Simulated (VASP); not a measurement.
# NbRu (P4/mmm) in VASP: notebook

NbRu is run at these levels: PBEsol; tasks: single point.

Everything below comes from runs of VASP 6.6.1. Logs are shortened: lines on timing, memory, paths and dates and some standing lists are left out, and cuts for length are marked.

### Step 1. The cell of the first run

Symmetry: P4/mmm, No. 123, tetragonal system. The conventional cell has a = 2.939 Å, b = 2.939 Å, c = 3.311 Å, α = 90.00°, β = 90.00°, γ = 90.00°. Within 3.5 Å of Nb (site symmetry 4/mmm) lie 8 Ru at 2.66 Å and 6 Nb at 2.94 to 3.31 Å. Within 3.5 Å of Ru (site symmetry 4/mmm) lie 8 Nb at 2.66 Å and 6 Ru at 2.94 to 3.31 Å.

### Step 2. Single point, PBEsol

Input file INCAR:

```
SYSTEM = NbRu
PREC = Accurate
ENCUT = 520
EDIFF = 1E-6
ISMEAR = 1
SIGMA = 0.05
LREAL = .FALSE.
LASPH = .TRUE.
NELM = 100
ALGO = Normal
ISIF = 2
LWAVE = .FALSE.
LCHARG = .TRUE.
GGA = PS
LELF = .TRUE.
LVHAR = .TRUE.
NBANDS = 20
```

Input file KPOINTS:

```
regular mesh
0
G
  10 10 9
  0 0 0
```

Input file POSCAR:

```
NbRu
1.0
    2.9387583261      0.0000000000      0.0000000000
    0.0000000000      2.9387583261      0.0000000000
    0.0000000000      0.0000000000      3.3110010475
Nb Ru
1 1
Direct
    0.0000000000      0.0000000000      0.0000000000
    0.5000000000      0.5000000000      0.5000000000
```

Potentials or basis: VASP PAW PBE potentials, release 64 (Nb_sv, Ru_pv).

Run with:

```console
cat potpaw_PBE.64/Nb_sv/POTCAR potpaw_PBE.64/Ru_pv/POTCAR > POTCAR
mpirun -np 1 vasp_std > vasp.out
```

OUTCAR:

```text
SYSTEM = NbRu
   PREC = Accurate
   ENCUT = 520
   EDIFF = 1E-6
   ISMEAR = 1
   LREAL = .FALSE.
   LASPH = .TRUE.
   NELM = 100
   ISIF = 2
   GGA = PS

 ion  position               nearest neighbor table
   1  0.000  0.000  0.000-   2 2.66   2 2.66   2 2.66   2 2.66   2 2.66   2 2.66   2 2.66   2 2.66

   2  0.500  0.500  0.500-   1 2.66   1 2.66   1 2.66   1 2.66   1 2.66   1 2.66   1 2.66   1 2.66

  LATTYP: Found a simple tetragonal cell.
 ALAT       =     2.9387583261
 C/A-ratio  =     1.1266666667

  Lattice vectors:

 A1 = (   2.9387583261,   0.0000000000,   0.0000000000)
 A2 = (   0.0000000000,   2.9387583261,   0.0000000000)
 A3 = (   0.0000000000,   0.0000000000,   3.3110010475)

Analysis of symmetry for initial positions (statically):
=====================================================================
 Subroutine PRICEL returns:
 Original cell was already a primitive cell.

 Routine SETGRP: Setting up the symmetry group for a
 simple tetragonal supercell.

 Subroutine GETGRP returns: Found 16 space group operations
 (whereof 16 operations were pure point group operations)
 out of a pool of 16 trial point group operations.

The static configuration has the point symmetry D_4h.

Analysis of symmetry for dynamics (positions and initial velocities):
=====================================================================
 Subroutine PRICEL returns:
 Original cell was already a primitive cell.

 Routine SETGRP: Setting up the symmetry group for a
 simple tetragonal supercell.

 Subroutine GETGRP returns: Found 16 space group operations
 (whereof 16 operations were pure point group operations)
 out of a pool of 16 trial point group operations.

The dynamic configuration has the point symmetry D_4h.

 Subroutine INISYM returns: Found 16 space group operations
 (whereof 16 operations are pure point group operations),
 and found     1 'primitive' translations

----------------------------------------------------------------------------------------

                                     Primitive cell

  volume of cell :      28.5948

  direct lattice vectors                    reciprocal lattice vectors
     2.938758326  0.000000000  0.000000000     0.340279768  0.000000000  0.000000000
     0.000000000  2.938758326  0.000000000     0.000000000  0.340279768  0.000000000
     0.000000000  0.000000000  3.311001048     0.000000000  0.000000000  0.302023462

  length of vectors
     2.938758326  2.938758326  3.311001048     0.340279768  0.340279768  0.302023462

  position of ions in fractional coordinates (direct lattice)
     0.000000000  0.000000000  0.000000000
     0.500000000  0.500000000  0.500000000

  ion indices of the primitive-cell ions
   primitive index   ion index
                 1           1
                 2           2

----------------------------------------------------------------------------------------

 KPOINTS: regular mesh

Automatic generation of k-mesh.
 Grid dimensions read from file:
 generate k-points for:   10   10    9

 Generating k-lattice:

  Cartesian coordinates                     Fractional coordinates (reciprocal lattice)
     0.034027977  0.000000000  0.000000000     0.100000000  0.000000000  0.000000000
     0.000000000  0.034027977  0.000000000     0.000000000  0.100000000  0.000000000
     0.000000000  0.000000000  0.033558162     0.000000000  0.000000000  0.111111111

  Length of vectors
     0.034027977  0.034027977  0.033558162

  Shift w.r.t. Gamma in fractional coordinates (k-lattice)
     0.000000000  0.000000000  0.000000000

 Subroutine IBZKPT returns following result:
 ===========================================

 Found    105 irreducible k-points:

 Following reciprocal coordinates:
            Coordinates               Weight
  0.000000  0.000000  0.000000      1.000000
  0.100000  0.000000  0.000000      4.000000
  0.200000  0.000000  0.000000      4.000000
  0.300000  0.000000  0.000000      4.000000
  0.400000  0.000000  0.000000      4.000000
  0.500000  0.000000  0.000000      2.000000
[... 16 lines left out ...]
  0.100000  0.000000  0.111111      8.000000
  0.200000  0.000000  0.111111      8.000000
 [... further k-points ...]
   k-points           NKPTS =    105   k-points in BZ     NKDIM =    105   number of bands    NBANDS=     20
   number of dos      NEDOS =    301   number of ions     NIONS =      2
   total plane-waves  NPLWV =  16128
   dimension x,y,z NGX =    24 NGY =   24 NGZ =   28
   dimension x,y,z NGXF=    48 NGYF=   48 NGZF=   56
   ions per type =               1   1
   NGX,Y,Z   is equivalent  to a cutoff of  13.58, 13.58, 14.06 a.u.
   NGXF,Y,Z  is equivalent  to a cutoff of  27.15, 27.15, 28.12 a.u.
 SYSTEM =  NbRu
   PREC   = accura    normal or accurate (medium, high low for compatibility)
   ISTART =      0    job   : 0-new  1-cont  2-samecut
   ICHARG =      2    charge: 1-file 2-atom 10-const
   ISPIN  =      1    spin polarized calculation?
[... 39 lines left out ...]
  volume of cell :       28.59
 maximum number of plane-waves:       805
 NGX is ok and might be reduce to    24
   NGX = 11   NGY = 11   NGZ = 13

 number of electron      26.9999999 magnetization

 Free energy of the ion-electron system (eV)
  ---------------------------------------------------
  ext. energy  EPLUGINS =         0.00000000
  ---------------------------------------------------
  free energy    TOTEN  =       -21.32641345 eV

  energy without entropy =      -21.32598874  energy(sigma->0) =      -21.32627188

 E-fermi :  13.9524     XC(G=0): -13.9237

 val. band max:       13.9521838786   @ k =   0.4000   0.2000   0.0000
 cond. band min:      13.9526795596   @ k =   0.4000   0.1000   0.2222
 fundamental gap:      0.0004956809
 Fermi energy:        13.9523649608

 k-point     1 :       0.0000    0.0000    0.0000
  band No.  band energies     occupation
      1     -41.2027      2.00000
      2     -29.0072      2.00000
      3     -28.8889      2.00000
      4     -28.8889      2.00000
      5     -17.1829      2.00000
      6     -16.9399      2.00000
[... 12 lines left out ...]
     19      21.3233      0.00000
     20      24.4701      0.00000

 k-point     2 :       0.1000    0.0000    0.0000
  band No.  band energies     occupation
      1     -41.1959      2.00000
      2     -29.0032      2.00000
      3     -28.9098      2.00000
      4     -28.8860      2.00000
      5     -17.1822      2.00000
      6     -17.0226      2.00000
[... 12 lines left out ...]
     19      22.6317      0.00000
     20      23.7654      0.00000

 k-point     3 :       0.2000    0.0000    0.0000
  band No.  band energies     occupation
      1     -41.1781      2.00000
      2     -28.9927      2.00000
      3     -28.9641      2.00000
      4     -28.8783      2.00000
      5     -17.2349      2.00000
      6     -17.1803      2.00000
[... 12 lines left out ...]
     19      22.2399      0.00000
     20      24.8708      0.00000

 k-point     4 :       0.3000    0.0000    0.0000
  band No.  band energies     occupation
      1     -41.1560      2.00000
      2     -29.0305      2.00000
      3     -28.9797      2.00000
      4     -28.8688      2.00000
      5     -17.4890      2.00000
      6     -17.1782      2.00000
[... 12 lines left out ...]
     19      20.7609      0.00000
     20      24.4799      0.00000

 k-point     5 :       0.4000    0.0000    0.0000
  band No.  band energies     occupation
      1     -41.1381      2.00000
      2     -29.0836      2.00000
      3     -28.9692      2.00000
      4     -28.8611      2.00000
      5     -17.6886      2.00000
      6     -17.1765      2.00000
[... 12 lines left out ...]
     19      20.0513      0.00000
     20      24.4795      0.00000
[... 353 lines left out ...]
      6     -17.5789      2.00000
[... 12 lines left out ...]
     19      18.7668      0.00000
     20      24.4753      0.00000

 k-point    22 :       0.0000    0.0000    0.1111
  band No.  band energies     occupation
      1     -41.2019      2.00000
      2     -29.0100      2.00000
      3     -28.8873      2.00000
      4     -28.8873      2.00000
      5     -17.2238      2.00000
      6     -16.9424      2.00000
[... 12 lines left out ...]
     19      20.6892      0.00000
     20      24.5124      0.00000

 k-point    23 :       0.1000    0.0000    0.1111
  band No.  band energies     occupation
      1     -41.1949      2.00000
      2     -29.0072      2.00000
      3     -28.9085      2.00000
      4     -28.8845      2.00000
      5     -17.2221      2.00000
      6     -17.0221      2.00000
[... 12 lines left out ...]
     19      21.8306      0.00000
     20      24.6386      0.00000

 k-point    24 :       0.2000    0.0000    0.1111
  band No.  band energies     occupation
      1     -41.1765      2.00000
      2     -29.0011      2.00000
      3     -28.9623      2.00000
      4     -28.8770      2.00000
      5     -17.2480      2.00000
      6     -17.1964      2.00000
[... 12 lines left out ...]
     19      22.5417      0.00000
     20      24.4031      0.00000

 [... further k-points ...]

------------------------ aborting loop because EDIFF is reached ----------------------------------------

  FORCE on cell =-STRESS in cart. coord.  units (eV):
  Direction    XX          YY          ZZ          XY          YZ          ZX
  --------------------------------------------------------------------------------------
  -------------------------------------------------------------------------------------
  Total        4.3066878      4.3066878      4.0739982      0.0000000      0.0000000     -0.0000000
  in kB      241.3053254    241.3053254    228.2676421      0.0000000      0.0000000     -0.0000000
  external PRESSURE =     236.9594310 kB  Pullay stress =       0.0000000 kB

 VOLUME and BASIS-vectors are now :
 -----------------------------------------------------------------------------
  energy-cutoff  :      520.00
  volume of cell :       28.59
      direct lattice vectors                 reciprocal lattice vectors
     2.938758326  0.000000000  0.000000000     0.340279768  0.000000000  0.000000000
     0.000000000  2.938758326  0.000000000     0.000000000  0.340279768  0.000000000
     0.000000000  0.000000000  3.311001048     0.000000000  0.000000000  0.302023462

 POSITION                                       TOTAL-FORCE (eV/Angst)
 -----------------------------------------------------------------------------------
      0.00000      0.00000      0.00000         0.000000      0.000000      0.000000
      1.46938      1.46938      1.65550         0.000000      0.000000      0.000000
 -----------------------------------------------------------------------------------
    total drift:                                0.000000      0.000000     -0.000000

  FREE ENERGIE OF THE ION-ELECTRON SYSTEM (eV)
  ---------------------------------------------------
  free  energy   TOTEN  =       -21.3264134454 eV

  energy  without entropy=      -21.3259887434  energy(sigma->0) =      -21.32627188
```

Wall time 21 s (1 thread of Intel Xeon 6975P-C (Granite Rapids), shared host); peak memory 0.18 GiB.

What came out:

```
Free energy : -21.3264 eV
Pressure    : 23.7 GPa
```

Levels at points of the mesh, in eV from the Fermi level:
```csv
k point,band 10,band 11,band 12,band 13,band 14,band 15,band 16,band 17
"(0.00, 0.00, 0.00)",-6.20,-2.58,-2.58,-1.47,0.23,1.86,4.17,4.40
"(0.50, 0.00, 0.00)",-3.84,-2.70,-2.44,-2.00,-1.22,-1.05,0.21,2.07
"(0.50, 0.50, 0.00)",-5.10,-5.10,0.61,1.46,2.38,2.38,3.10,4.77
```

Caveat: the PAW data sets were made with another functional, which shifts forces and pressure a little.

### Step 3. Single point, PBEsol

This run uses another cell than the first one, of 14.75 Å³/atom, 1.032 times its volume.

Input file INCAR:

```
PREC     = Accurate       # precision mode
ENCUT    = 520            # plane-wave cutoff, eV
EDIFF    = 1E-7           # SCF threshold, eV
ISMEAR   = 1              # smearing method
SIGMA    = 0.05           # smearing width, eV
LREAL    = F              # projectors in reciprocal space
LASPH    = T              # aspherical terms in the spheres
NELM     = 60             # most SCF steps
ALGO     = Normal         # electronic algorithm
ISIF     = 2              # what is computed and relaxed
LWAVE    = F              # write WAVECAR
LCHARG   = F              # write CHGCAR
GGA      = PS             # functional
NBANDS   = 20             # bands
```

Input file KPOINTS:

```
regular mesh
0
Gamma
  10 10 9
```

Input file POSCAR:

```
NbRu
1.0
    2.9696948977      0.0000000000      0.0000000000
    0.0000000000      2.9696948977      0.0000000000
    0.0000000000      0.0000000000      3.3458562515
Nb Ru
1 1
Direct
    0.0000000000      0.0000000000      0.0000000000
    0.5000000000      0.5000000000      0.5000000000
```

Potentials or basis: VASP PAW PBE potentials, release 64 (Nb_sv, Ru_pv).

Run with:

```console
cat potpaw_PBE.64/Nb_sv/POTCAR potpaw_PBE.64/Ru_pv/POTCAR > POTCAR
mpirun -np 1 vasp_std > vasp.out
```

It took 27 s on 1 thread of Intel Xeon 6975P-C (Granite Rapids), shared host; peak memory 0.18 GiB.

It converged, with:

```yaml
Free_energy: -21.4316 eV
Pressure: 13.2 GPa
```

Stress tensor (GPa, compression positive):
```
13.73  0.00  0.00
 0.00 13.73  0.00
 0.00  0.00 12.18
```

Levels at points of the mesh, in eV from the Fermi level:
| k point | band 10 | band 11 | band 12 | band 13 | band 14 | band 15 | band 16 | band 17 |
| --- | --- | --- | --- | --- | --- | --- | --- | --- |
| (0.00, 0.00, 0.00) | -5.94 | -2.47 | -2.47 | -1.41 | 0.23 | 1.79 | 4.00 | 4.22 |
| (0.50, 0.00, 0.00) | -3.70 | -2.60 | -2.30 | -1.92 | -1.16 | -1.00 | 0.23 | 2.01 |
| (0.50, 0.50, 0.00) | -4.88 | -4.88 | 0.57 | 1.39 | 2.24 | 2.24 | 2.98 | 4.58 |

Caveat: the PAW data sets were made with another functional, which shifts forces and pressure a little.

### Step 4. Single point, PBEsol

This run uses another cell than the first one, of 15.21 Å³/atom, 1.064 times its volume.

Input file INCAR:

```
PREC = Accurate ; ENCUT = 520
EDIFF = 1E-7 ; ISMEAR = 1
SIGMA = 0.05 ; LREAL = False
LASPH = True ; NELM = 100
ALGO = Normal ; ISIF = 2
LWAVE = False ; LCHARG = False
GGA = PS ; NBANDS = 20
```

Input file KPOINTS:

```
Automatic mesh
0
Gamma
  10 10 9
```

Input file POSCAR:

```
NbRu
1.0
    3.0000000000      0.0000000000      0.0000000000
    0.0000000000      3.0000000000      0.0000000000
    0.0000000000      0.0000000000      3.3800000000
Nb Ru
1 1
Direct
    0.0000000000      0.0000000000      0.0000000000
    0.5000000000      0.5000000000      0.5000000000
```

Run with:

```console
cat potpaw_PBE.64/Nb_sv/POTCAR potpaw_PBE.64/Ru_pv/POTCAR > POTCAR
mpirun -np 1 vasp_std > vasp.out
```

It took 22 s on 1 thread of Intel Xeon 6975P-C (Granite Rapids), shared host; peak memory 0.19 GiB.

The run converged. Its results:

- Free energy: -21.4814 eV
- Pressure: 4.2 GPa

Stress tensor (GPa, compression positive):
```
4.58 0.00 0.00
0.00 4.58 0.00
0.00 0.00 3.44
```

Levels at points of the mesh, in eV from the Fermi level:
| k point | band 9 | band 10 | band 11 | band 12 | band 13 | band 14 | band 15 | band 16 | band 17 | band 18 |
| --- | --- | --- | --- | --- | --- | --- | --- | --- | --- | --- |
| (0.00, 0.00, 0.00) | -5.95 | -5.69 | -2.37 | -2.37 | -1.35 | 0.24 | 1.72 | 3.84 | 4.05 | 4.05 |
| (0.50, 0.00, 0.00) | -3.75 | -3.56 | -2.51 | -2.17 | -1.85 | -1.11 | -0.95 | 0.24 | 1.96 | 2.15 |
| (0.50, 0.50, 0.00) | -5.71 | -4.68 | -4.68 | 0.53 | 1.32 | 2.11 | 2.11 | 2.86 | 4.40 | 4.41 |

Caveat: the PAW data sets were made with another functional, which shifts forces and pressure a little.

### Step 5. Single point, PBEsol

This run uses another cell than the first one, of 15.67 Å³/atom, 1.096 times its volume.

Input file INCAR:

```
SYSTEM = NbRu
PREC     = Accurate       ! precision mode
ENCUT    = 520            ! plane-wave cutoff, eV
EDIFF    = 1E-6           ! SCF threshold, eV
ISMEAR   = 1              ! smearing method
SIGMA    = 0.05           ! smearing width, eV
LREAL    = .False.        ! projectors in reciprocal space
LASPH    = .True.         ! aspherical terms in the spheres
NELM     = 60             ! most SCF steps
ALGO     = Normal         ! electronic algorithm
ISIF     = 2              ! what is computed and relaxed
LWAVE    = .False.        ! write WAVECAR
LCHARG   = .False.        ! write CHGCAR
GGA      = PS             ! functional
NBANDS   = 20             ! bands
```

Input file KPOINTS:

```
regular mesh
0
Gamma
  10 10 9
  0 0 0
```

Input file POSCAR:

```
NbRu
1.0
    3.0297049021      0.0000000000      0.0000000000
    0.0000000000      3.0297049021      0.0000000000
    0.0000000000      0.0000000000      3.4134675231
Nb Ru
1 1
Direct
    0.0000000000      0.0000000000      0.0000000000
    0.5000000000      0.5000000000      0.5000000000
```

Run with:

```console
cat potpaw_PBE.64/Nb_sv/POTCAR potpaw_PBE.64/Ru_pv/POTCAR > POTCAR
mpirun -np 1 vasp_std > vasp.out
```

Run time: 20 s. Hardware: 1 thread of Intel Xeon 6975P-C (Granite Rapids), shared host; peak memory 0.19 GiB.

The run converged. Its results:

- Free energy: -21.4835 eV
- Pressure: -3.5 GPa

Stress tensor (GPa, compression positive):
```
-3.16  0.00  0.00
 0.00 -3.16  0.00
 0.00  0.00 -4.11
```

Levels at points of the mesh, in eV from the Fermi level:
| k point | band 10 | band 11 | band 12 | band 13 | band 14 | band 15 | band 16 | band 17 |
| --- | --- | --- | --- | --- | --- | --- | --- | --- |
| (0.00, 0.00, 0.00) | -5.46 | -2.27 | -2.27 | -1.30 | 0.24 | 1.66 | 3.69 | 3.88 |
| (0.50, 0.00, 0.00) | -3.41 | -2.43 | -2.05 | -1.78 | -1.06 | -0.90 | 0.25 | 1.90 |
| (0.50, 0.50, 0.00) | -4.49 | -4.49 | 0.49 | 1.25 | 2.00 | 2.00 | 2.75 | 4.22 |

Caveat: the PAW data sets were made with another functional, which shifts forces and pressure a little.

### Step 6. Single point, PBEsol

This run uses another cell than the first one, of 16.12 Å³/atom, 1.128 times its volume.

Input file INCAR:

```
ALGO = Normal
EDIFF = 1E-6
ENCUT = 520
GGA = PS
ISIF = 2
ISMEAR = 1
LASPH = T
LCHARG = F
LREAL = F
LWAVE = F
NBANDS = 20
NELM = 60
PREC = Accurate
SIGMA = 0.05
```

Input file KPOINTS:

```
k-points
0
Gamma
  10 10 9
```

Input file POSCAR:

```
NbRu
1.0
    3.0588384673      0.0000000000      0.0000000000
    0.0000000000      3.0588384673      0.0000000000
    0.0000000000      0.0000000000      3.4462913398
Nb Ru
1 1
Direct
    0.0000000000      0.0000000000      0.0000000000
    0.5000000000      0.5000000000      0.5000000000
```

Potentials or basis: VASP PAW PBE potentials, release 64 (Nb_sv, Ru_pv).

Run with:

```console
cat potpaw_PBE.64/Nb_sv/POTCAR potpaw_PBE.64/Ru_pv/POTCAR > POTCAR
mpirun -np 1 vasp_std > vasp.out
```

Wall time 20 s (1 thread of Intel Xeon 6975P-C (Granite Rapids), shared host); peak memory 0.19 GiB.

The run converged. Its results:

* Free energy: -21.4452 eV
* Pressure: -10.0 GPa

Stress tensor (GPa, compression positive):
```
 -9.73   0.00   0.00
  0.00  -9.73   0.00
  0.00   0.00 -10.62
```

Levels at points of the mesh, in eV from the Fermi level:
| k point | band 11 | band 12 | band 13 | band 14 | band 15 | band 16 |
| --- | --- | --- | --- | --- | --- | --- |
| (0.00, 0.00, 0.00) | -2.18 | -2.18 | -1.25 | 0.24 | 1.60 | 3.55 |
| (0.50, 0.00, 0.00) | -2.34 | -1.94 | -1.72 | -1.02 | -0.86 | 0.27 |
| (0.50, 0.50, 0.00) | -4.32 | 0.46 | 1.19 | 1.90 | 1.90 | 2.65 |

Caveat: the PAW data sets were made with another functional, which shifts forces and pressure a little.

### Step 7. Summary

| cell | gap on the mesh (eV) | pressure (GPa) |
| --- | --- | --- |
| a = 2.939, b = 2.939, c = 3.311 Å, 2 atoms | none | 23.7 |
| a = 2.970, b = 2.970, c = 3.346 Å, 2 atoms | none | 13.2 |
| a = 3.000, b = 3.000, c = 3.380 Å, 2 atoms | none | 4.2 |
| a = 3.030, b = 3.030, c = 3.413 Å, 2 atoms | none | -3.5 |
| a = 3.059, b = 3.059, c = 3.446 Å, 2 atoms | none | -10.0 |

Alike in all rows: task single point; level PBEsol; potentials or basis VASP PAW PBE potentials, release 64 (Nb_sv, Ru_pv); no spin polarisation; k mesh 10 × 10 × 9; cutoff (eV) 520; smearing methfessel-paxton 0.05 eV.

Caveats: the PAW data sets were made with another functional, which shifts forces and pressure a little.

Absolute energies hang on the potentials; compare differences alone.
